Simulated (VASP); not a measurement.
# CaMg (P1) in VASP: a series of runs, part 2 of 2

VASP 6.6.1. Earlier steps stand in the parts before.

## (4) Single point, PBEsol

Input file INCAR:

```
SYSTEM = CaMg
PREC     = Accurate       ! precision mode
ENCUT    = 520            ! plane-wave cutoff, eV
EDIFF    = 1E-7           ! SCF threshold, eV
ISMEAR   = -1             ! smearing method
SIGMA    = 0.0689         ! smearing width, eV
LREAL    = Auto         
LASPH    = .TRUE.         ! aspherical terms in the spheres
NELM     = 100            ! most SCF steps
ALGO     = Normal         ! electronic algorithm
ISIF     = 2              ! what is computed and relaxed
LWAVE    = .FALSE.        ! write WAVECAR
LCHARG   = .TRUE.         ! write CHGCAR
GGA      = PS             ! functional
LELF     = .TRUE.         ! ELF
LVHAR    = .TRUE.       
NBANDS   = 62             ! bands
```

Input file KPOINTS:

```
Automatic mesh
0
Gamma
  2 2 2
  0.5 0.5 0.5
```

Input file POSCAR:

```
CaMg
1.0
    8.1080889951      0.0000000000      0.0000000000
    0.0000000000      8.1080889951      0.0000000000
   -4.0540444976     -4.0540444976      7.7743975330
Ca Mg
8 8
Direct
    0.1178848618      0.1123528554      0.2110509519
    0.4080911106      0.3939188439      0.7799273158
    0.1461215458      0.6483855197      0.2641481853
    0.3687107616      0.9138089965      0.7731253740
    0.5904729680      0.1145234561      0.2225341568
    0.8623754418      0.3448941953      0.7364457472
    0.6181641049      0.6213663391      0.2507440598
    0.9167391782      0.8446993917      0.7358165023
    0.2831572608      0.2982492264      0.0278566923
    0.4901218756      0.4828898386      0.5088939668
    0.2341671362      0.7249512164     -0.0153885879
    0.4561804023      0.0298101439      0.5177825012
    0.7699591052      0.2250880508      0.0195027331
    0.0002994246      0.4428526579      0.4804813472
    0.7476053169      0.7940813732      0.0153941189
   -0.0285843744      0.0120547947      0.4886930446
```

Potentials or basis: VASP PAW PBE potentials, release 64 (Ca_sv, Mg).

Started as:

```
$ cat potpaw_PBE.64/Ca_sv/POTCAR potpaw_PBE.64/Mg/POTCAR > POTCAR
$ mpirun -np 1 vasp_std > vasp.out
```

OUTCAR:

```text
SYSTEM = CaMg
   PREC = Accurate
   ENCUT = 520
   EDIFF = 1E-7
   ISMEAR = -1
   LREAL = Auto
   LASPH = .TRUE.
   NELM = 100
   ISIF = 2
   GGA = PS

 ion  position               nearest neighbor table
   1  0.118  0.112  0.211-  13 3.04  15 3.22  14 3.33   9 3.38  11 3.39  12 3.40
   2  0.408  0.394  0.780-  12 3.14  10 3.30   9 3.31  11 3.31
   3  0.146  0.648  0.264-  12 3.22   9 3.35  11 3.35
   4  0.369  0.914  0.773-  12 3.30  13 3.33   9 3.35
   5  0.590  0.115  0.223-  15 3.19   9 3.22  13 3.26
   6  0.862  0.345  0.736-  16 3.19  12 3.39
   7  0.618  0.621  0.251-   9 3.04
   8  0.917  0.845  0.736-  11 3.18  16 3.37
   9  0.283  0.298  0.028-   7 3.04   5 3.22   2 3.31   3 3.35   4 3.35   1 3.38  11 3.66
  10  0.490  0.483  0.509-   2 3.30
  11  0.234  0.725  0.985-   8 3.18   2 3.31   3 3.35   1 3.39   9 3.66
  12  0.456  0.030  0.518-   2 3.14   3 3.22   4 3.30   6 3.39   1 3.40
  13  0.770  0.225  0.020-   1 3.04   5 3.26   4 3.33  15 3.48  14 3.59
  14  0.000  0.443  0.480-   1 3.33  16 3.54  13 3.59
  15  0.748  0.794  0.015-   5 3.19   1 3.22  13 3.48
  16  0.971  0.012  0.489-   6 3.19   8 3.37  14 3.54

  LATTYP: Found a body centered tetragonal cell.
 ALAT       =     8.1080889951
 C/A-ratio  =     1.9176892453

  Lattice vectors:

 A1 = (   4.0540444976,  -4.0540444975,  -7.7743975330)
 A2 = (  -4.0540444975,   4.0540444976,  -7.7743975330)
 A3 = (   4.0540444975,   4.0540444975,   7.7743975330)

Analysis of symmetry for initial positions (statically):
=====================================================================
 Subroutine PRICEL returns:
 Original cell was already a primitive cell.

 Routine SETGRP: Setting up the symmetry group for a
 body centered tetragonal supercell.

 Subroutine GETGRP returns: Found  1 space group operations
 (whereof  1 operations were pure point group operations)
 out of a pool of 16 trial point group operations.

The static configuration has the point symmetry C_1 .

Analysis of symmetry for dynamics (positions and initial velocities):
=====================================================================
 Subroutine PRICEL returns:
 Original cell was already a primitive cell.

 Routine SETGRP: Setting up the symmetry group for a
 body centered tetragonal supercell.

 Subroutine GETGRP returns: Found  1 space group operations
 (whereof  1 operations were pure point group operations)
 out of a pool of 16 trial point group operations.

The dynamic configuration has the point symmetry C_1 .

 Subroutine INISYM returns: Found  1 space group operations
 (whereof  1 operations are pure point group operations),
 and found     1 'primitive' translations

----------------------------------------------------------------------------------------

                                     Primitive cell

  volume of cell :     511.0975

  direct lattice vectors                    reciprocal lattice vectors
     8.108088995  0.000000000  0.000000000     0.123333624  0.000000000  0.064313665
     0.000000000  8.108088995  0.000000000     0.000000000  0.123333624  0.064313665
    -4.054044498 -4.054044498  7.774397533     0.000000000  0.000000000  0.128627330

  length of vectors
     8.108088995  8.108088995  9.659803858     0.139095041  0.139095041  0.128627330

  position of ions in fractional coordinates (direct lattice)
     0.117884862  0.112352855  0.211050952
     0.408091111  0.393918844  0.779927316
[... 67 lines left out ...]
 -0.250000 -0.250000  0.500000      2.000000
 -0.250000 -0.250000  0.250000      2.000000
 -0.250000  0.250000  0.000000      2.000000
   k-points           NKPTS =      8   k-points in BZ     NKDIM =      8   number of bands    NBANDS=     62
   number of dos      NEDOS =    301   number of ions     NIONS =     16
   total plane-waves  NPLWV = 259200
   dimension x,y,z NGX =    60 NGY =   60 NGZ =   72
   dimension x,y,z NGXF=   120 NGYF=  120 NGZF=  144
   ions per type =               8   8
   NGX,Y,Z   is equivalent  to a cutoff of  12.30, 12.30, 12.39 a.u.
   NGXF,Y,Z  is equivalent  to a cutoff of  24.60, 24.60, 24.78 a.u.
 SYSTEM =  CaMg
   PREC   = accura    normal or accurate (medium, high low for compatibility)
   ISTART =      0    job   : 0-new  1-cont  2-samecut
   ICHARG =      2    charge: 1-file 2-atom 10-const
   ISPIN  =      1    spin polarized calculation?
   LNONCOLLINEAR =      F non collinear calculations
   LSORBIT =      F    spin-orbit coupling
   LASPH  =      T    aspherical Exc in radial PAW
   ENCUT  =  520.0 eV  38.22 Ry    6.18 a.u.  15.08 15.08 17.96*2*pi/ulx,y,z
   NELM   =    100;   NELMIN=  2; NELMDL= -5     # of ELM steps
   EDIFF  = 0.1E-06   stopping-criterion for ELM
   LREAL  =      T    real-space projection
   EDIFFG = 0.1E-05   stopping-criterion for IOM
   NSW    =      0    number of steps for IOM
   IBRION =     -1    ionic relax: 0-MD 1-quasi-New 2-CG
   NFREE  =      0    steps in history (QN), initial steepest desc. (CG)
   ISIF   =      2    stress and relaxation
   ISYM   =      2    0-nonsym 1-usesym 2-fastsym
   POTIM  = 0.5000    time-step for ionic-motion
   TEBEG  =    0.0;   TEEND  =   0.0 temperature during run
   PSTRESS=    0.0 pullay stress
   NELECT =      96.0000    total number of electrons
   NUPDOWN=      -1.0000    fix difference up-down
   EMIN   =  10.00;   EMAX   =-10.00  energy-range for DOS
   EFERMI =   0.00;   METHOD = LEGACY
   ISMEAR =    -1;   SIGMA  =   0.07  broadening in eV -4-tet -1-fermi 0-gaus
   EFERMI_NEDOS =   21; number of points for ismear=-14 and -15
   IALGO  =     38    algorithm
   IMIX   =      4    mixing-type and parameters
     AMIX     =   0.40;   BMIX     =  1.00
     AMIX_MAG =   1.60;   BMIX_MAG =  1.00
  volume/ion in A,a.u.               =      31.94       215.57
  Fermi-wavevector in a.u.,A,eV,Ry     =   0.937556  1.771724 11.959680  0.879012
  Thomas-Fermi vector in A             =   2.064679
   LORBIT       =      0    0 simple, 1 ext, 2 COOP (PROOUT), +10 PAW based schemes
   GGA     = PS    functional components
   LHFCALC =     F    Hartree Fock is set to
   AEXX    =    0.0000 exact exchange contribution
   IVDW    =     0    specifies the selected vdW correction
   LEPSILON=     F    determine dielectric tensor
   LRPA    =     F    only Hartree local field effects (RPA)
 non-spin polarized calculation
  energy-cutoff  :      520.00
  volume of cell :      511.10
 maximum number of plane-waves:     13768
   NGX = 31   NGY = 31   NGZ = 35

 number of electron      96.0000001 magnetization

 Free energy of the ion-electron system (eV)
  ---------------------------------------------------
  ext. energy  EPLUGINS =         0.00000000
  ---------------------------------------------------
  free energy    TOTEN  =       -31.08890992 eV

  energy without entropy =      -30.77226598  energy(sigma->0) =      -30.93058795

 E-fermi :   1.9165     XC(G=0):  -8.1411

 val. band max:        1.8920420807   @ k =   0.2500   0.2500   0.2500
 cond. band min:       1.9190920292   @ k =  -0.2500   0.2500   0.2500
 fundamental gap:      0.0270499485
 Fermi energy:         1.9165037580

 k-point     1 :       0.2500    0.2500    0.2500
  band No.  band energies     occupation
      1     -39.5279      2.00000
      2     -39.4732      2.00000
      3     -39.4652      2.00000
      4     -39.4208      2.00000
      5     -39.3709      2.00000
      6     -39.3251      2.00000
[... 493 lines left out ...]
     59       3.7807      0.00000
     60       3.8534      0.00000
 [bands above 60 left out]

------------------------ aborting loop because EDIFF is reached ----------------------------------------

  FORCE on cell =-STRESS in cart. coord.  units (eV):
  Direction    XX          YY          ZZ          XY          YZ          ZX
  --------------------------------------------------------------------------------------
  -------------------------------------------------------------------------------------
  Total        0.5894815     -0.8526526     -3.4458786     -0.2606697      0.2823963      0.2536378
  in kB        1.8478937     -2.6728768    -10.8020653     -0.8171417      0.8852498      0.7950983
  external PRESSURE =      -3.8756828 kB  Pullay stress =       0.0000000 kB

 VOLUME and BASIS-vectors are now :
 -----------------------------------------------------------------------------
  energy-cutoff  :      520.00
  volume of cell :      511.10
      direct lattice vectors                 reciprocal lattice vectors
     8.108088995  0.000000000  0.000000000     0.123333624  0.000000000  0.064313665
     0.000000000  8.108088995  0.000000000     0.000000000  0.123333624  0.064313665
    -4.054044498 -4.054044498  7.774397533     0.000000000  0.000000000  0.128627330

 POSITION                                       TOTAL-FORCE (eV/Angst)
 -----------------------------------------------------------------------------------
      0.10021      0.05536      1.64079         0.357817     -0.248093      0.527176
      0.14698      0.03207      6.06346        -0.320390      0.089065     -0.008513
      0.11390      4.18630      2.05359        -0.544359     -0.291705     -0.182717
     -0.14474      4.27496      6.01058         0.168737     -0.360399     -0.405798
      3.88544      0.02640      1.73007        -0.194329     -0.195644      0.671975
      4.00663     -0.18915      5.72542        -0.099976      0.198728      0.492864
[... 8 lines left out ...]
      5.99924      6.37607      0.11968         0.259318     -0.357518     -0.275895
      5.89514     -1.88344      3.79929         0.627881      0.115911     -0.281029
 -----------------------------------------------------------------------------------
    total drift:                               -0.000097      0.001401      0.000399

  FREE ENERGIE OF THE ION-ELECTRON SYSTEM (eV)
  ---------------------------------------------------
  free  energy   TOTEN  =       -31.0889099197 eV

  energy  without entropy=      -30.7722659785  energy(sigma->0) =      -30.93058795
```

It took 4.5 min on 1 thread of Intel Xeon 6975P-C (Granite Rapids), shared host; peak memory 0.61 GiB.

Results:

```
Free energy            : -31.0889 eV
Pressure               : -0.4 GPa
Largest force          : 0.861 eV/Å
Band gap on the k mesh : zero (bands 48 and 49 overlap by 0.01 eV)
```

Forces on the atoms (eV/Å):
```
Ca   0.358 -0.248  0.527
Ca  -0.320  0.089 -0.009
Ca  -0.544 -0.292 -0.183
Ca   0.169 -0.360 -0.406
Ca  -0.194 -0.196  0.672
Ca  -0.100  0.199  0.493
Ca   0.368  0.291  0.424
Ca  -0.819  0.265 -0.007
Mg  -0.604 -0.186 -0.467
Mg   0.079  0.247 -0.122
Mg   0.200 -0.203  0.161
Mg   0.647 -0.066 -0.248
Mg  -0.197  0.525 -0.313
Mg   0.071  0.178  0.034
Mg   0.259 -0.358 -0.276
Mg   0.628  0.116 -0.281
```

Stress tensor (GPa, compression positive):
```
 0.18 -0.08  0.08
-0.08 -0.27  0.09
 0.08  0.09 -1.08
```

Levels at points of the mesh, in eV from the Fermi level:
```tsv
k point	band 44	band 45	band 46	band 47	band 48	band 49	band 50	band 51	band 52	band 53
(0.25, 0.25, 0.25)	-0.74	-0.17	-0.12	-0.02	0.01	0.18	0.20	0.31	0.38	0.99
```

Caveat: the k points lie up to 0.44 Å⁻¹ apart; the atoms stand as in a frame of molecular dynamics; the PAW data sets were made with another functional, which shifts forces and pressure a little.

## (5) Overview

```csv
cell,gap on the mesh (eV),pressure (GPa),largest force (eV/Å)
"as given, atomic positions A",-,-0.9,0.53
"as given, atomic positions B",none,-0.4,0.89
"as given, atomic positions C",none,-0.4,0.86
```

Alike in all rows: task single point; level PBEsol; potentials or basis VASP PAW PBE potentials, release 64 (Ca_sv, Mg); no spin polarisation; k mesh 2 × 2 × 2, shifted; cutoff (eV) 520; smearing fermi-dirac 0.0689 eV.

Caveats: all runs use coarse meshes; the atoms stand as in a frame of molecular dynamics; the PAW data sets were made with another functional, which shifts forces and pressure a little.

Absolute energies hang on the potentials; compare differences alone.
